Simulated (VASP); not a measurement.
# Li3Sb (Fm-3m) in VASP: G0W0 quasiparticle levels with r2SCAN

Aim: the G0W0 quasiparticle levels of Li3Sb with r2SCAN.

All numbers are computed with VASP 6.6.1; they aren't measurements. Logs are shortened: lines on timing, memory, paths and dates and some standing lists are left out, and cuts for length are marked.

### Step 1. The cell of the first run

Symmetry: Fm-3m, No. 225, cubic system. Conventional cell: a = 6.543 Å, b = 6.543 Å, c = 6.543 Å, α = 90.00°, β = 90.00°, γ = 90.00°. Li (site symmetry -43m) has 10 Li at 2.83 to 3.27 Å and 4 Sb at 2.83 Å within 3.7 Å. Li (site symmetry m-3m) has 8 Li at 2.83 Å and 6 Sb at 3.27 Å within 3.7 Å. Within 3.7 Å of Sb (site symmetry m-3m) lie 14 Li at 2.83 to 3.27 Å.

### Step 2. G0W0 quasiparticle levels, r2SCAN

The input, POSCAR:

```
Li3Sb
1.0
    0.0000000000      3.2714633296      3.2714633296
    3.2714633296      0.0000000000      3.2714633296
    3.2714633296      3.2714633296      0.0000000000
Li Sb
3 1
Direct
    0.2500000000      0.2500000000      0.2500000000
    0.7500000000      0.7500000000      0.7500000000
    0.5000000000      0.5000000000      0.5000000000
    0.0000000000      0.0000000000      0.0000000000
```

The input, INCAR.step1:

```
ALGO     = Normal         # electronic algorithm
EDIFF    = 1E-8           # SCF threshold, eV
ENCUT    = 500            # plane-wave cutoff, eV
ISMEAR   = 0              # smearing method
LASPH    = T              # aspherical terms in the spheres
LCHARG   = F              # write CHGCAR
LMIXTAU  = T            
LREAL    = F              # projectors in reciprocal space
LWAVE    = T              # write WAVECAR
METAGGA  = R2SCAN         # meta-GGA
NELM     = 60             # most SCF steps
PREC     = Accurate       # precision mode
SIGMA    = 0.01           # smearing width, eV
```

The input, INCAR.step2:

```
ALGO     = Exact          # electronic algorithm
EDIFF    = 1E-8           # SCF threshold, eV
ENCUT    = 500            # plane-wave cutoff, eV
ISMEAR   = 0              # smearing method
ISTART   = 1            
LASPH    = T              # aspherical terms in the spheres
LCHARG   = F              # write CHGCAR
LMIXTAU  = T            
LOPTICS  = T              # frequency-dependent dielectric function
LREAL    = F              # projectors in reciprocal space
LWAVE    = T              # write WAVECAR
METAGGA  = R2SCAN         # meta-GGA
NBANDS   = 272            # bands
NELM     = 1              # most SCF steps
PREC     = Accurate       # precision mode
SIGMA    = 0.01           # smearing width, eV
```

The input, INCAR.step3:

```
ALGO     = EVGW0          # electronic algorithm
EDIFF    = 1E-8           # SCF threshold, eV
ENCUT    = 500            # plane-wave cutoff, eV
ENCUTGW  = 140.0          # cutoff of the response function
ISMEAR   = 0              # smearing method
ISTART   = 1            
LASPH    = T              # aspherical terms in the spheres
LCHARG   = F              # write CHGCAR
LMIXTAU  = T            
LREAL    = F              # projectors in reciprocal space
LWAVE    = F              # write WAVECAR
METAGGA  = R2SCAN         # meta-GGA
NBANDS   = 272            # bands
NBANDSGW = 17           
NELMGW   = 1            
NOMEGA   = 48             # frequency points
PREC     = Accurate       # precision mode
PRECFOCK = Fast         
SIGMA    = 0.01           # smearing width, eV
```

The input, KPOINTS:

```
k-points
0
Gamma
  4 4 4
```

Potentials or basis: VASP PAW PBE potentials, release 64 (Li_GW, Sb_d_GW).

Command:

```console
> cat potpaw_PBE.64/Li_GW/POTCAR potpaw_PBE.64/Sb_d_GW/POTCAR > POTCAR
> cp INCAR.step1 INCAR
> mpirun -np 1 vasp_std > vasp.out
> cp INCAR.step2 INCAR
> mpirun -np 1 vasp_std > vasp.out
> cp INCAR.step3 INCAR
> mpirun -np 1 vasp_std > vasp.out
```

OUTCAR:

```text
EDIFF = 1E-8
   ENCUT = 500
   ENCUTGW = 140.0
   ISMEAR = 0
   ISTART = 1
   LASPH = T
   LREAL = F
   METAGGA = R2SCAN
   NELMGW = 1
   PREC = Accurate
   PRECFOCK = Fast

 ion  position               nearest neighbor table
   1  0.250  0.250  0.250-   3 2.83   4 2.83   4 2.83   4 2.83   4 2.83   3 2.83   3 2.83   3 2.83
                             2 3.27   2 3.27   2 3.27   2 3.27   2 3.27   2 3.27
   2  0.750  0.750  0.750-   3 2.83   4 2.83   3 2.83   3 2.83   3 2.83   4 2.83   4 2.83   4 2.83
                             1 3.27   1 3.27   1 3.27   1 3.27   1 3.27   1 3.27
   3  0.500  0.500  0.500-   1 2.83   2 2.83   1 2.83   1 2.83   1 2.83   2 2.83   2 2.83   2 2.83
                             4 3.27   4 3.27   4 3.27   4 3.27   4 3.27   4 3.27
   4  0.000  0.000  0.000-   1 2.83   2 2.83   2 2.83   2 2.83   2 2.83   1 2.83   1 2.83   1 2.83
                             3 3.27   3 3.27   3 3.27   3 3.27   3 3.27   3 3.27

  LATTYP: Found a face centered cubic cell.
 ALAT       =     6.5429266592

  Lattice vectors:

 A1 = (   0.0000000000,   3.2714633296,   3.2714633296)
 A2 = (   3.2714633296,   0.0000000000,   3.2714633296)
 A3 = (   3.2714633296,   3.2714633296,   0.0000000000)

Analysis of symmetry for initial positions (statically):
=====================================================================
 Subroutine PRICEL returns:
 Original cell was already a primitive cell.

 Routine SETGRP: Setting up the symmetry group for a
 face centered cubic supercell.

 Subroutine GETGRP returns: Found 48 space group operations
 (whereof 48 operations were pure point group operations)
 out of a pool of 48 trial point group operations.

The static configuration has the point symmetry O_h .

Analysis of symmetry for dynamics (positions and initial velocities):
=====================================================================
 Subroutine PRICEL returns:
 Original cell was already a primitive cell.

 Routine SETGRP: Setting up the symmetry group for a
 face centered cubic supercell.

 Subroutine GETGRP returns: Found 48 space group operations
 (whereof 48 operations were pure point group operations)
 out of a pool of 48 trial point group operations.

The dynamic configuration has the point symmetry O_h .

 Subroutine INISYM returns: Found 48 space group operations
 (whereof 48 operations are pure point group operations),
[... 63 lines left out ...]
  0.500000  0.500000  0.000000      3.000000
 -0.250000  0.500000  0.250000      6.000000
   k-points           NKPTS =      8   k-points in BZ     NKDIM =     64   number of bands    NBANDS=    272
   number of dos      NEDOS =    301   number of ions     NIONS =      4
   total plane-waves  NPLWV =  46656
   dimension x,y,z NGX =    36 NGY =   36 NGZ =   36
   dimension x,y,z NGXF=    72 NGYF=   72 NGZF=   72
   ions per type =               3   1
   NGX,Y,Z   is equivalent  to a cutoff of  12.94, 12.94, 12.94 a.u.
   NGXF,Y,Z  is equivalent  to a cutoff of  25.87, 25.87, 25.87 a.u.
 SYSTEM =  unknown system
   PREC   = accura    normal or accurate (medium, high low for compatibility)
   ISTART =      1    job   : 0-new  1-cont  2-samecut
   ICHARG =      0    charge: 1-file 2-atom 10-const
   ISPIN  =      1    spin polarized calculation?
   LNONCOLLINEAR =      F non collinear calculations
   LSORBIT =      F    spin-orbit coupling
   LASPH  =      T    aspherical Exc in radial PAW
   ENCUT  =  500.0 eV  36.75 Ry    6.06 a.u.   8.44  8.44  8.44*2*pi/ulx,y,z
   NELM   =     60;   NELMIN=  2; NELMDL=  0     # of ELM steps
   EDIFF  = 0.1E-07   stopping-criterion for ELM
   LREAL  =      F    real-space projection
   EDIFFG = 0.1E-06   stopping-criterion for IOM
   NSW    =      0    number of steps for IOM
   IBRION =     -1    ionic relax: 0-MD 1-quasi-New 2-CG
   NFREE  =      0    steps in history (QN), initial steepest desc. (CG)
   ISIF   =      0    stress and relaxation
   ISYM   =      3    0-nonsym 1-usesym 2-fastsym
   POTIM  = 0.5000    time-step for ionic-motion
   TEBEG  =    0.0;   TEEND  =   0.0 temperature during run
   PSTRESS=    0.0 pullay stress
   NELECT =      18.0000    total number of electrons
   NUPDOWN=      -1.0000    fix difference up-down
   EMIN   =  10.00;   EMAX   =-10.00  energy-range for DOS
   EFERMI =   0.00;   METHOD = LEGACY
   ISMEAR =     0;   SIGMA  =   0.01  broadening in eV -4-tet -1-fermi 0-gaus
   EFERMI_NEDOS =   21; number of points for ismear=-14 and -15
   IALGO  =     38    algorithm
   IMIX   =      4    mixing-type and parameters
     AMIX     =   0.40;   BMIX     =  1.00
     AMIX_MAG =   1.60;   BMIX_MAG =  1.00
  volume/ion in A,a.u.               =      17.51       118.14
  Fermi-wavevector in a.u.,A,eV,Ry     =   1.040911  1.967037 14.741855  1.083496
  Thomas-Fermi vector in A             =   2.175508
   LORBIT       =      0    0 simple, 1 ext, 2 COOP (PROOUT), +10 PAW based schemes
   METAGGA = R2SCAN    functional components
   LHFCALC =     T    Hartree Fock is set to
   PRECFOCK=fast      Normal, Fast or Accurate (Low or Medium for compatibility)
   ENCUT4O =  -1.0   cutoff for four orbital integrals eV
   NKREDX  =     1    reduce k-point grid by
   NKREDY  =     1    reduce k-point grid by
   NKREDZ  =     1    reduce k-point grid by
   AEXX    =    1.0000 exact exchange contribution
   HFSCREEN=    0.0000 screening length (either q_TF or 0.3 A-1)
   HFSCREENC=   0.0000 screening length for correlation (either q_TF or 0.3 A-1)
   ENCUTFOCK=  -1.0 apply spherical cutoff to Coloumb kernel
   IVDW    =     0    specifies the selected vdW correction
   LEPSILON=     F    determine dielectric tensor
   LRPA    =     F    only Hartree local field effects (RPA)
   LRPAFORCE           =     F    calculate RPA forces
   ENCUTGW             = 140.0    cutoff for response function in eV
   ENCUTGWSOFT         = 112.0    soft cutoff for Coulomb kernel in GW response function in eV
   ENCUTLF             =  -1.0    cutoff for local field effects
   NELMGW              =     1    number of iterations in solving QP/BSE equation
   NELMHF              =     1    number of iterations in the inner HF iteration
   NKREDLFX            =     1    NKREDLFY  =   1   NKREDLFZ  =   1
 non-spin polarized calculation
 Gauss-broadening in eV      SIGMA  =   0.01
  energy-cutoff  :      500.00
  volume of cell :       70.03
 maximum number of plane-waves:      1812
 NGX is ok and might be reduce to    36
  NGX = 18; NGY = 18; NGZ = 18
   NGX = 17   NGY = 17   NGZ = 17
 maximum number of plane-waves:       274
 NGX is ok and might be reduce to    18

 QP shifts <psi_nk| G(iteration)W_0 |psi_nk>: iteration 1
 for sc-GW calculations column KS-energies equals QP-energies in previous step
 and V_xc(KS)=  KS-energies - (<T + V_ion + V_H > + <T+V_H+V_ion>^1  + <V_x>^1)

 k-point   1 :       0.0000    0.0000    0.0000
  band No.  KS-energies  QP-energies   sigma(KS)   V_xc(KS)     V^pw_x(r,r')   Z            occupation Imag(sigma)

      1     -27.2277     -29.3001     -22.5494     -19.5149     -28.9467       0.6829       2.0000       0.3730
      2     -27.2277     -29.3001     -22.5494     -19.5149     -28.9467       0.6829       2.0000       0.3730
      3     -27.2277     -29.3001     -22.5494     -19.5149     -28.9467       0.6829       2.0000       0.3730
      4     -27.2146     -29.2907     -22.5586     -19.5188     -28.9566       0.6830       2.0000       0.3712
      5     -27.2146     -29.2907     -22.5586     -19.5188     -28.9566       0.6830       2.0000       0.3712
      6      -8.4673      -8.8780     -12.0101     -11.4369     -16.6460       0.7165       2.0000       1.0785
[... 143 lines left out ...]
      3     -27.2254     -29.3229     -22.5463     -19.5179     -28.9454       0.6926       2.0000       0.3709
      4     -27.2144     -29.3024     -22.5547     -19.5188     -28.9525       0.6878       2.0000       0.3712
      5     -27.2144     -29.3024     -22.5547     -19.5188     -28.9525       0.6878       2.0000       0.3712
      6      -7.4045      -7.7512     -12.6476     -12.1617     -16.7426       0.7138       2.0000       0.8407
[... 9 lines left out ...]
     16      11.1255      11.0679      -8.0529      -7.9757      -3.0426       0.7458       0.0000      -0.4322
     17      11.9985      11.6284      -6.8041      -6.3096      -1.4609       0.7485       0.0000      -0.6008
```

OUTCAR.step2:

```text
EDIFF = 1E-8
   ENCUT = 500
   ISMEAR = 0
   ISTART = 1
[... 741 lines left out ...]
  --------------------------------------------------------------------------------------------------------------
     0.00000    11.46844    11.46844    11.46844    -0.00000    -0.00000    -0.00000
     2.01354    15.91344    15.91344    15.91344    -0.00000    -0.00000    -0.00000
     4.02707   -29.71826   -29.71826   -29.71826     0.00000     0.00000     0.00000
     6.04061    -3.45067    -3.45067    -3.45067     0.00000     0.00000     0.00000
     8.05415    -2.69021    -2.69021    -2.69021     0.00000     0.00000    -0.00000
    10.06768    -1.30710    -1.30710    -1.30710    -0.00000     0.00000     0.00000
[... 92 lines left out ...]
   197.32660     0.98744     0.98744     0.98744     0.00000     0.00000     0.00000
   199.34013     0.98772     0.98772     0.98772     0.00000     0.00000     0.00000
```

It took 18 min on 1 thread of Intel Xeon 6975P-C, shared host; peak memory 0.94 GiB.

What came out:

```
Band gap on the k mesh, mean-field level : 1.09 eV, indirect (least direct gap 3.00 eV)
Quasiparticle gap                        : 1.58 eV
Least direct quasiparticle gap           : 3.46 eV
```

Caveat: bands, screening cutoff and mesh are small and nothing is extrapolated, so the quasiparticle values aren't converged; spin-orbit coupling is left out, which moves the levels of the heavy elements.
